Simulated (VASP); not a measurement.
# ZrZn (P4/mmm) in VASP: a series of runs

Runs on ZrZn. Level: PBEsol. Tasks: single point.

All numbers are computed with VASP 6.6.1; they aren't measurements. Logs are shortened: lines on timing, memory, paths and dates and some standing lists are left out, and cuts for length are marked.

**1. The cell of the first run**

Symmetry: P4/mmm, No. 123, tetragonal system. The conventional cell has a = 3.336 Å, b = 3.336 Å, c = 3.403 Å, α = 90.00°, β = 90.00°, γ = 90.00°. Within 3.8 Å of Zr (site symmetry 4/mmm) lie 8 Zn at 2.91 Å and 6 Zr at 3.34 to 3.40 Å. Zn (site symmetry 4/mmm) has 8 Zr at 2.91 Å and 6 Zn at 3.34 to 3.40 Å within 3.8 Å.

**2. Single point, PBEsol (zz strain of +2 %)**

INCAR

```
SYSTEM = ZrZn
ALGO = Normal
EDIFF = 1E-7
ENCUT = 520
GGA = PS
ISIF = 2
ISMEAR = -1
LASPH = .True.
LCHARG = .False.
LREAL = .False.
LWAVE = .False.
NBANDS = 19
NELM = 100
PREC = Accurate
SIGMA = 0.08
```

KPOINTS

```
k-points
0
Gamma
  10 10 10
  0 0 0
```

POSCAR

```
ZrZn
1.0
    3.3360000000      0.0000000000      0.0000000000
    0.0000000000      3.3360000000      0.0000000000
    0.0000000000      0.0000000000      3.4027200000
Zr Zn
1 1
Direct
    0.5000000000      0.5000000000      0.5000000000
    0.0000000000      0.0000000000      0.0000000000
```

Potentials or basis: VASP PAW PBE potentials, release 64 (Zr_sv, Zn).

On the command line:

```bash
$ cat potpaw_PBE.64/Zr_sv/POTCAR potpaw_PBE.64/Zn/POTCAR > POTCAR
$ mpirun -np 1 vasp_std > vasp.out
```

OUTCAR:

```text
SYSTEM = ZrZn
   EDIFF = 1E-7
   ENCUT = 520
   GGA = PS
   ISIF = 2
   ISMEAR = -1
   LASPH = .True.
   LREAL = .False.
   NELM = 100
   PREC = Accurate

 ion  position               nearest neighbor table
   1  0.500  0.500  0.500-   2 2.91   2 2.91   2 2.91   2 2.91   2 2.91   2 2.91   2 2.91   2 2.91

   2  0.000  0.000  0.000-   1 2.91   1 2.91   1 2.91   1 2.91   1 2.91   1 2.91   1 2.91   1 2.91

  LATTYP: Found a simple tetragonal cell.
 ALAT       =     3.3360000000
 C/A-ratio  =     1.0200000000

  Lattice vectors:

 A1 = (   3.3360000000,   0.0000000000,   0.0000000000)
 A2 = (   0.0000000000,   3.3360000000,   0.0000000000)
 A3 = (   0.0000000000,   0.0000000000,   3.4027200000)

Analysis of symmetry for initial positions (statically):
=====================================================================
 Subroutine PRICEL returns:
 Original cell was already a primitive cell.

 Routine SETGRP: Setting up the symmetry group for a
 simple tetragonal supercell.

 Subroutine GETGRP returns: Found 16 space group operations
 (whereof 16 operations were pure point group operations)
 out of a pool of 16 trial point group operations.

The static configuration has the point symmetry D_4h.

Analysis of symmetry for dynamics (positions and initial velocities):
=====================================================================
 Subroutine PRICEL returns:
 Original cell was already a primitive cell.

 Routine SETGRP: Setting up the symmetry group for a
 simple tetragonal supercell.

 Subroutine GETGRP returns: Found 16 space group operations
 (whereof 16 operations were pure point group operations)
 out of a pool of 16 trial point group operations.

The dynamic configuration has the point symmetry D_4h.

 Subroutine INISYM returns: Found 16 space group operations
 (whereof 16 operations are pure point group operations),
 and found     1 'primitive' translations

----------------------------------------------------------------------------------------

                                     Primitive cell

  volume of cell :      37.8685

  direct lattice vectors                    reciprocal lattice vectors
     3.336000000  0.000000000  0.000000000     0.299760192  0.000000000  0.000000000
     0.000000000  3.336000000  0.000000000     0.000000000  0.299760192  0.000000000
     0.000000000  0.000000000  3.402720000     0.000000000  0.000000000  0.293882541
[... 80 lines left out ...]
   LSORBIT =      F    spin-orbit coupling
   LASPH  =      T    aspherical Exc in radial PAW
   ENCUT  =  520.0 eV  38.22 Ry    6.18 a.u.   6.20  6.20  6.33*2*pi/ulx,y,z
   NELM   =    100;   NELMIN=  2; NELMDL= -5     # of ELM steps
   EDIFF  = 0.1E-06   stopping-criterion for ELM
   LREAL  =      F    real-space projection
   EDIFFG = 0.1E-05   stopping-criterion for IOM
   NSW    =      0    number of steps for IOM
   IBRION =     -1    ionic relax: 0-MD 1-quasi-New 2-CG
   NFREE  =      0    steps in history (QN), initial steepest desc. (CG)
   ISIF   =      2    stress and relaxation
   ISYM   =      2    0-nonsym 1-usesym 2-fastsym
   POTIM  = 0.5000    time-step for ionic-motion
   TEBEG  =    0.0;   TEEND  =   0.0 temperature during run
   PSTRESS=    0.0 pullay stress
   NELECT =      24.0000    total number of electrons
   NUPDOWN=      -1.0000    fix difference up-down
   EMIN   =  10.00;   EMAX   =-10.00  energy-range for DOS
   EFERMI =   0.00;   METHOD = LEGACY
   ISMEAR =    -1;   SIGMA  =   0.08  broadening in eV -4-tet -1-fermi 0-gaus
   EFERMI_NEDOS =   21; number of points for ismear=-14 and -15
   IALGO  =     38    algorithm
   IMIX   =      4    mixing-type and parameters
     AMIX     =   0.40;   BMIX     =  1.00
     AMIX_MAG =   1.60;   BMIX_MAG =  1.00
  volume/ion in A,a.u.               =      18.93       127.77
  Fermi-wavevector in a.u.,A,eV,Ry     =   1.406217  2.657366 26.904806  1.977447
  Thomas-Fermi vector in A             =   2.528600
   LORBIT       =      0    0 simple, 1 ext, 2 COOP (PROOUT), +10 PAW based schemes
   GGA     = PS    functional components
   LHFCALC =     F    Hartree Fock is set to
   AEXX    =    0.0000 exact exchange contribution
   IVDW    =     0    specifies the selected vdW correction
   LEPSILON=     F    determine dielectric tensor
   LRPA    =     F    only Hartree local field effects (RPA)
 non-spin polarized calculation
  energy-cutoff  :      520.00
  volume of cell :       37.87
 maximum number of plane-waves:      1033
 NGX is ok and might be reduce to    28
   NGX = 13   NGY = 13   NGZ = 13

 number of electron      23.9999994 magnetization

 Free energy of the ion-electron system (eV)
  ---------------------------------------------------
  ext. energy  EPLUGINS =         0.00000000
  ---------------------------------------------------
  free energy    TOTEN  =       -11.22964871 eV

  energy without entropy =      -11.21435738  energy(sigma->0) =      -11.22200305

 E-fermi :   6.4707     XC(G=0): -11.4921

 val. band max:        6.4599911010   @ k =   0.5000   0.0000   0.3000
 cond. band min:       6.4840521143   @ k =   0.3000   0.0000   0.5000
 fundamental gap:      0.0240610133
 Fermi energy:         6.4707085136

 k-point     1 :       0.0000    0.0000    0.0000
  band No.  band energies     occupation
      1     -42.3964      2.00000
      2     -20.3147      2.00000
      3     -20.2704      2.00000
      4     -20.2704      2.00000
      5      -1.3235      2.00000
      6      -0.7541      2.00000
[... 505 lines left out ...]
      6      -0.6571      2.00000
[... 11 lines left out ...]
     18      14.2308      0.00000
     19      17.4987      0.00000

 [... further k-points ...]

------------------------ aborting loop because EDIFF is reached ----------------------------------------

  FORCE on cell =-STRESS in cart. coord.  units (eV):
  Direction    XX          YY          ZZ          XY          YZ          ZX
  --------------------------------------------------------------------------------------
  -------------------------------------------------------------------------------------
  Total       -1.3460331     -1.3460331     -1.5202362      0.0000000      0.0000000      0.0000000
  in kB      -56.9492526    -56.9492526    -64.3196008      0.0000000      0.0000000      0.0000000
  external PRESSURE =     -59.4060354 kB  Pullay stress =       0.0000000 kB

 VOLUME and BASIS-vectors are now :
 -----------------------------------------------------------------------------
  energy-cutoff  :      520.00
  volume of cell :       37.87
      direct lattice vectors                 reciprocal lattice vectors
     3.336000000  0.000000000  0.000000000     0.299760192  0.000000000  0.000000000
     0.000000000  3.336000000  0.000000000     0.000000000  0.299760192  0.000000000
     0.000000000  0.000000000  3.402720000     0.000000000  0.000000000  0.293882541

 POSITION                                       TOTAL-FORCE (eV/Angst)
 -----------------------------------------------------------------------------------
      1.66800      1.66800      1.70136         0.000000      0.000000      0.000000
      0.00000      0.00000      0.00000         0.000000      0.000000      0.000000
 -----------------------------------------------------------------------------------
    total drift:                               -0.000000      0.000000      0.000000

  FREE ENERGIE OF THE ION-ELECTRON SYSTEM (eV)
  ---------------------------------------------------
  free  energy   TOTEN  =       -11.2296487115 eV

  energy  without entropy=      -11.2143573803  energy(sigma->0) =      -11.22200305
```

OSZICAR:

```text
N       E                     dE             d eps       ncg     rms          rms(c)
DAV:   1     0.186948548724E+03    0.18695E+03   -0.12800E+04  4852   0.161E+03
DAV:   2     0.169139775598E+01   -0.18526E+03   -0.18002E+03  4980   0.367E+02
DAV:   3    -0.114187360369E+02   -0.13110E+02   -0.12962E+02  7499   0.922E+01
DAV:   4    -0.119719319082E+02   -0.55320E+00   -0.54874E+00  6266   0.120E+01
DAV:   5    -0.119802528469E+02   -0.83209E-02   -0.83194E-02  6079   0.156E+00    0.109E+01
DAV:   6    -0.113111321659E+02    0.66912E+00   -0.16512E+00  6035   0.185E+01    0.441E+00
DAV:   7    -0.112381321503E+02    0.73000E-01   -0.34414E-01  6366   0.522E+00    0.107E+00
DAV:   8    -0.112313851676E+02    0.67470E-02   -0.32776E-02  5710   0.245E+00    0.702E-01
DAV:   9    -0.112297305628E+02    0.16546E-02   -0.80265E-03  5554   0.925E-01    0.599E-02
DAV:  10    -0.112296405704E+02    0.89992E-04   -0.55169E-04  5979   0.196E-01    0.430E-02
DAV:  11    -0.112296484085E+02   -0.78380E-05   -0.23769E-05  6754   0.583E-02    0.848E-03
DAV:  12    -0.112296487512E+02   -0.34269E-06   -0.19159E-06  5893   0.185E-02    0.965E-04
DAV:  13    -0.112296487115E+02    0.39670E-07   -0.75589E-08  3309   0.200E-03
   1 F= -.11229649E+02 E0= -.11222003E+02  d E =-.152913E-01
```

stdout:

```text
POSCAR found type information on POSCAR ZrZn
 POSCAR found :  2 types and       2 ions
 scaLAPACK will be used
 -----------------------------------------------------------------------------
|                                                                             |
|                                                                             |
|     You enforced a specific xc type in the INCAR file but a different       |
|     I HOPE YOU KNOW WHAT YOU ARE DOING!                                     |
|                                                                             |
 -----------------------------------------------------------------------------

 LDA part: xc-table for (Slater+PW92), standard interpolation
 POSCAR, INCAR and KPOINTS ok, starting setup
 FFT: planning ... GRIDC
 FFT: planning ... GRID_SOFT
 FFT: planning ... GRID
 WAVECAR not read
 entering main loop
```

Wall time 77 s (1 thread of Intel Xeon 8481C, shared host); peak memory 0.23 GiB.

Results:

```
Free energy            : -11.2296 eV
Pressure               : -5.9 GPa
Band gap on the k mesh : zero (bands 12 and 13 overlap by 0.37 eV)
```

Levels at points of the mesh, in eV from the Fermi level:
| k point | band 10 | band 11 | band 12 | band 13 | band 14 | band 15 |
| --- | --- | --- | --- | --- | --- | --- |
| (0.00, 0.00, 0.00) | -6.90 | -0.88 | -0.86 | 3.32 | 3.32 | 3.44 |
| (0.50, 0.00, 0.00) | -4.18 | -4.00 | -0.55 | 0.51 | 0.78 | 3.39 |
| (0.50, 0.50, 0.00) | -4.24 | -0.35 | -0.23 | -0.23 | 1.89 | 1.89 |
| (0.00, 0.00, 0.50) | -4.36 | -4.06 | -0.63 | 0.79 | 0.79 | 3.49 |
| (0.50, 0.00, 0.50) | -4.34 | -0.48 | -0.37 | -0.27 | 2.01 | 2.10 |
| (0.50, 0.50, 0.50) | -2.66 | -2.62 | -2.62 | 0.31 | 4.70 | 4.88 |

Caveat: the cell differs from its parent crystal (zz strain of +2 %); the cell stands under tension; the PAW data sets were made with another functional, which shifts forces and pressure a little.

**3. Single point, PBEsol (zz strain of -2 %)**

INCAR

```
SYSTEM = ZrZn
PREC = Accurate
ENCUT = 520
EDIFF = 1E-6
ISMEAR = -1
SIGMA = 0.08
LREAL = .False.
LASPH = .True.
NELM = 80
ALGO = Normal
ISIF = 2
LWAVE = .False.
LCHARG = .False.
GGA = PS
NBANDS = 19
```

KPOINTS

```
Automatic mesh
0
Gamma
  10 10 10
  0 0 0
```

Edit POSCAR of step 2 so:

```diff
@@ -4,3 +4,3 @@
     0.0000000000      3.3360000000      0.0000000000
-    0.0000000000      0.0000000000      3.4027200000
+    0.0000000000      0.0000000000      3.2692800000
 Zr Zn
```

Potentials or basis: VASP PAW PBE potentials, release 64 (Zr_sv, Zn).

On the command line:

```bash
$ cat potpaw_PBE.64/Zr_sv/POTCAR potpaw_PBE.64/Zn/POTCAR > POTCAR
$ mpirun -np 1 vasp_std > vasp.out
```

Wall time 49 s (1 thread of Intel Xeon 8481C, shared host); peak memory 0.22 GiB.

It converged, with:

```
Free energy            : -11.2661 eV
Pressure               : -1.9 GPa
Band gap on the k mesh : zero (bands 12 and 13 overlap by 0.43 eV)
```

Stress tensor (GPa, compression positive):
```
-2.23  0.00  0.00
 0.00 -2.23  0.00
 0.00  0.00 -1.31
```

Levels at points of the mesh, in eV from the Fermi level:
```csv
k point,band 9,band 10,band 11,band 12,band 13,band 14,band 15,band 16
"(0.00, 0.00, 0.00)",-6.98,-6.98,-0.92,-0.90,3.44,3.58,3.58,5.38
"(0.50, 0.00, 0.00)",-6.94,-4.32,-4.14,-0.65,0.61,0.90,3.63,5.07
"(0.50, 0.50, 0.00)",-6.77,-4.49,-0.51,-0.33,-0.33,2.22,2.22,4.80
"(0.00, 0.00, 0.50)",-6.95,-4.13,-4.08,-0.57,0.60,0.60,3.52,5.47
"(0.50, 0.00, 0.50)",-6.76,-4.38,-0.37,-0.28,-0.18,1.99,2.09,4.95
"(0.50, 0.50, 0.50)",-6.74,-2.79,-2.79,-2.74,0.41,4.96,5.14,5.88
```

Caveat: the cell differs from its parent crystal (zz strain of -2 %); the PAW data sets were made with another functional, which shifts forces and pressure a little.

[end of part 1 of 2]

The gap in the log of VASP goes by the Fermi energy; the results here count the filled bands.